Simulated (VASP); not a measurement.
# In2O3 (R-3c) in VASP: a series of runs

The runs below take In2O3 through dielectric tensor, optical spectrum, with LDA, PBEsol.

All numbers are computed with VASP 6.6.1; they aren't measurements. Logs are shortened: lines on timing, memory, paths and dates and some standing lists are left out, and cuts for length are marked.

## (1) The structure

Symmetry: R-3c, No. 167, trigonal system. Conventional cell: a = 5.487 Å, b = 5.487 Å, c = 14.510 Å, α = 90.00°, β = 90.00°, γ = 120.00°. In (site symmetry 3) is surrounded by 6 O at 2.12 to 2.26 Å. O (site symmetry 2) has 4 In at 2.12 to 2.26 Å as nearest neighbours.

## (2) Dielectric tensor, LDA

File INCAR:

```
  PREC = Accurate
  ENCUT = 400
  EDIFF = 1E-5
  ISMEAR = 0
  SIGMA = 0.01
  LREAL = False
  LASPH = True
  NELM = 100
  ALGO = Normal
  ISIF = 2
  LWAVE = False
  LCHARG = False
  LEPSILON = True
```

File KPOINTS:

```
regular mesh
0
Gamma
  5 5 5
```

File POSCAR:

```
In2O3
1.0
    2.7435000000      1.5839604635      4.8366666667
   -2.7435000000      1.5839604635      4.8366666667
    0.0000000000     -3.1679209270      4.8366666667
In O
4 6
Direct
    0.8573100000      0.8573100000      0.8573100000
    0.6426900000      0.6426900000      0.6426900000
    0.1426900000      0.1426900000      0.1426900000
    0.3573100000      0.3573100000      0.3573100000
    0.0480000000      0.7500000000      0.4520000000
    0.7500000000      0.4520000000      0.0480000000
    0.4520000000      0.0480000000      0.7500000000
    0.9520000000      0.2500000000      0.5480000000
    0.2500000000      0.5480000000      0.9520000000
    0.5480000000      0.9520000000      0.2500000000
```

Potentials or basis: VASP PAW LDA potentials, release 64 (In_d, O).

Run with:

```bash
$ cat potpaw_LDA.64/In_d/POTCAR potpaw_LDA.64/O/POTCAR > POTCAR
$ mpirun -np 1 vasp_std > vasp.out
```

OUTCAR:

```text
PREC = Accurate
   ENCUT = 400
   EDIFF = 1E-5
   ISMEAR = 0
   LREAL = False
   LASPH = True
   NELM = 100
   ISIF = 2
   LEPSILON = True

 Found     19 irreducible k-points:

 Following reciprocal coordinates:
            Coordinates               Weight
  0.000000  0.000000  0.000000      1.000000
  0.200000 -0.000000 -0.000000      6.000000
  0.400000  0.000000 -0.000000      6.000000
  0.200000  0.200000 -0.000000      6.000000
  0.400000  0.200000 -0.000000     12.000000
 -0.400000  0.200000  0.000000     12.000000
   k-points           NKPTS =     19   k-points in BZ     NKDIM =     19   number of bands    NBANDS=     52
   number of dos      NEDOS =    301   number of ions     NIONS =     10
   total plane-waves  NPLWV =  64000
   dimension x,y,z NGX =    40 NGY =   40 NGZ =   40
   dimension x,y,z NGXF=    80 NGYF=   80 NGZF=   80
   ions per type =               4   6
   NGX,Y,Z   is equivalent  to a cutoff of  11.50, 11.50, 11.50 a.u.
   NGXF,Y,Z  is equivalent  to a cutoff of  23.00, 23.00, 23.00 a.u.
 SYSTEM =  unknown system
   PREC   = accura    normal or accurate (medium, high low for compatibility)
   ISTART =      0    job   : 0-new  1-cont  2-samecut
   ICHARG =      2    charge: 1-file 2-atom 10-const
   ISPIN  =      1    spin polarized calculation?
   LNONCOLLINEAR =      F non collinear calculations
   LSORBIT =      F    spin-orbit coupling
   LASPH  =      T    aspherical Exc in radial PAW
   ENCUT  =  400.0 eV  29.40 Ry    5.42 a.u.   9.43  9.43  9.43*2*pi/ulx,y,z
   NELM   =    100;   NELMIN=  2; NELMDL= -5     # of ELM steps
   EDIFF  = 0.1E-04   stopping-criterion for ELM
   LREAL  =      F    real-space projection
   EDIFFG = 0.1E-03   stopping-criterion for IOM
   NSW    =      0    number of steps for IOM
   IBRION =     -1    ionic relax: 0-MD 1-quasi-New 2-CG
   NFREE  =      0    steps in history (QN), initial steepest desc. (CG)
   ISIF   =      2    stress and relaxation
   ISYM   =      2    0-nonsym 1-usesym 2-fastsym
   POTIM  = 0.5000    time-step for ionic-motion
   TEBEG  =    0.0;   TEEND  =   0.0 temperature during run
   PSTRESS=    0.0 pullay stress
   NELECT =      88.0000    total number of electrons
   NUPDOWN=      -1.0000    fix difference up-down
   EMIN   =  10.00;   EMAX   =-10.00  energy-range for DOS
   EFERMI =   0.00;   METHOD = LEGACY
   ISMEAR =     0;   SIGMA  =   0.01  broadening in eV -4-tet -1-fermi 0-gaus
   EFERMI_NEDOS =   21; number of points for ismear=-14 and -15
   IALGO  =     38    algorithm
   IMIX   =      4    mixing-type and parameters
     AMIX     =   0.40;   BMIX     =  1.00
     AMIX_MAG =   1.60;   BMIX_MAG =  1.00
  volume/ion in A,a.u.               =      12.61        85.10
  Fermi-wavevector in a.u.,A,eV,Ry     =   1.452068  2.744010 28.687886  2.108500
  Thomas-Fermi vector in A             =   2.569492
   LORBIT       =      0    0 simple, 1 ext, 2 COOP (PROOUT), +10 PAW based schemes
   GGA     = CA    functional components
[... 398 lines left out ...]
           0.000000     0.000000     5.076788
 ------------------------------------------------------

 Free energy of the ion-electron system (eV)
  ---------------------------------------------------
  ---------------------------------------------------
  free energy    TOTEN  =        -1.49085282 eV

  energy without entropy =       -1.49085282

------------------------ aborting loop because EDIFF is reached ----------------------------------------

--------------------------------------- Ionic step        2  -------------------------------------------

------------------------ aborting loop because EDIFF is reached ----------------------------------------

--------------------------------------- Ionic step        3  -------------------------------------------

 Free energy of the ion-electron system (eV)
  ---------------------------------------------------
  ---------------------------------------------------
  free energy    TOTEN  =        -1.42547742 eV

  energy without entropy =       -1.42547742

------------------------ aborting loop because EDIFF is reached ----------------------------------------

 PIEZOELECTRIC TENSOR FIELD DIRECTION 3  (e Angst)
 -----------------------------------------------------------------------------
     0.00685 -0.00000  0.00000           ( -0.00002  0.00000  0.00000)
    -0.00000  0.00685  0.00000           (  0.00000 -0.00002  0.00000)
     0.00000  0.00000 -0.01558           (  0.00000  0.00000 -0.00011)

 PIEZOELECTRIC TENSOR FIELD DIRECTION 3  (C/m^2)
 -----------------------------------------------------------------------------
     0.00087 -0.00000  0.00000
    -0.00000  0.00087  0.00000
     0.00000  0.00000 -0.00198

 MACROSCOPIC STATIC DIELECTRIC TENSOR (including local field effects in DFT)
 ------------------------------------------------------
           5.113885     0.000000     0.000000
           0.000000     5.113885     0.000000
          -0.000000     0.000000     4.934327
 ------------------------------------------------------

 PIEZOELECTRIC TENSOR (including local field effects)  for field in x, y, z        (e  Angst)
          XX          YY          ZZ          XY          YZ          ZX
  --------------------------------------------------------------------------------
  x     0.00000     0.00000     0.00000     0.00000     0.00000     0.00000
  y     0.00000     0.00000     0.00000     0.00000     0.00000     0.00000
  z     0.00000     0.00000     0.00000     0.00000     0.00000     0.00000

 PIEZOELECTRIC TENSOR (including local field effects)  for field in x, y, z        (C/m^2)
          XX          YY          ZZ          XY          YZ          ZX
  --------------------------------------------------------------------------------
  x     0.00000     0.00000     0.00000     0.00000     0.00000     0.00000
  y     0.00000     0.00000     0.00000     0.00000     0.00000     0.00000
  z     0.00000     0.00000     0.00000     0.00000     0.00000     0.00000

 BORN EFFECTIVE CHARGES (including local field effects) (in |e|, cummulative output)
 ---------------------------------------------------------------------------------
 ion    1
    1     3.33562     0.02754    -0.00000
    2    -0.02754     3.33562     0.00000
    3     0.00000     0.00000     3.22781
 ion    2
    1     3.33562    -0.02754     0.00000
    2     0.02754     3.33562     0.00000
    3     0.00000     0.00000     3.22781
 ion    3
    1     3.33562     0.02754    -0.00000
    2    -0.02754     3.33562     0.00000
    3     0.00000     0.00000     3.22781
 ion    4
    1     3.33562    -0.02754     0.00000
    2     0.02754     3.33562     0.00000
    3     0.00000    -0.00000     3.22781
 ion    5
[... 8 lines left out ...]
    1    -2.33914     0.00000     0.00000
    2     0.00000    -2.10834     0.38894
    3     0.00000     0.53495    -2.15188
 ion    8
    1    -2.16604    -0.09994     0.33683
    2    -0.09994    -2.28144    -0.19447
    3     0.46328    -0.26748    -2.15188
 ion    9
    1    -2.16604     0.09994    -0.33683
    2     0.09994    -2.28144    -0.19447
    3    -0.46328    -0.26748    -2.15188
 ion   10
    1    -2.33914     0.00000     0.00000
    2     0.00000    -2.10834     0.38894
    3     0.00000     0.53495    -2.15188
```

stdout:

```text
POSCAR found type information on POSCAR InO
 POSCAR found :  2 types and      10 ions
 scaLAPACK will be used
 LDA part: xc-table for (Slater(with rela. corr.)+CA(PZ))
 , standard interpolation
 POSCAR, INCAR and KPOINTS ok, starting setup
 FFT: planning ... GRIDC
 FFT: planning ... GRID_SOFT
 FFT: planning ... GRID
 WAVECAR not read
 entering main loop
 Linear response reoptimize wavefunctions to high precision
 Linear response G [H, r] |phi>, progress :
  Direction:   1
 Linear response G [H, r] |phi>, progress :
  Direction:   2
 Linear response G [H, r] |phi>, progress :
  Direction:   3
 Linear response to external field (no local field effect), progress :
  Direction:   1
 dielectric tensor                  component  1 :     5.199    -0.293    -0.200
 Linear response to external field (no local field effect), progress :
  Direction:   2
 dielectric tensor                  component  2 :    -0.293     5.316    -0.397
 Linear response to external field (no local field effect), progress :
  Direction:   3
 dielectric tensor                  component  3 :    -0.200    -0.397     5.077
 Linear response to external field, progress :
  Direction:   1
 dielectric tensor                  component  1 :     5.114    -0.130    -0.292
 Linear response to external field, progress :
  Direction:   2
 dielectric tensor                  component  2 :    -0.130     5.114     0.000
 Linear response to external field, progress :
  Direction:   3
 dielectric tensor                  component  3 :    -0.197    -0.390     4.934
 Born effective charges drift removed
```

It took 9.2 min on 1 thread of Intel Xeon 6975P-C (Granite Rapids), shared host; peak memory 0.49 GiB.

These settings aren't checked as converged: the numbers below hold their error.

Results:

```yaml
Band_gap_on_the_k_mesh: 1.20 eV, indirect (least direct gap 1.25 eV)
Electronic_dielectric_tensor_diagonal: 5.11, 5.11, 4.93
Born_charges_mean_of_the_diagonal: In +3.30; O -2.20 e
```

Caveat: spin-orbit coupling is left out, which moves the levels of the heavy elements; an odd mesh through Γ misses points on the zone boundary, where band edges often lie.

(Part 1 of 2 ends here.)
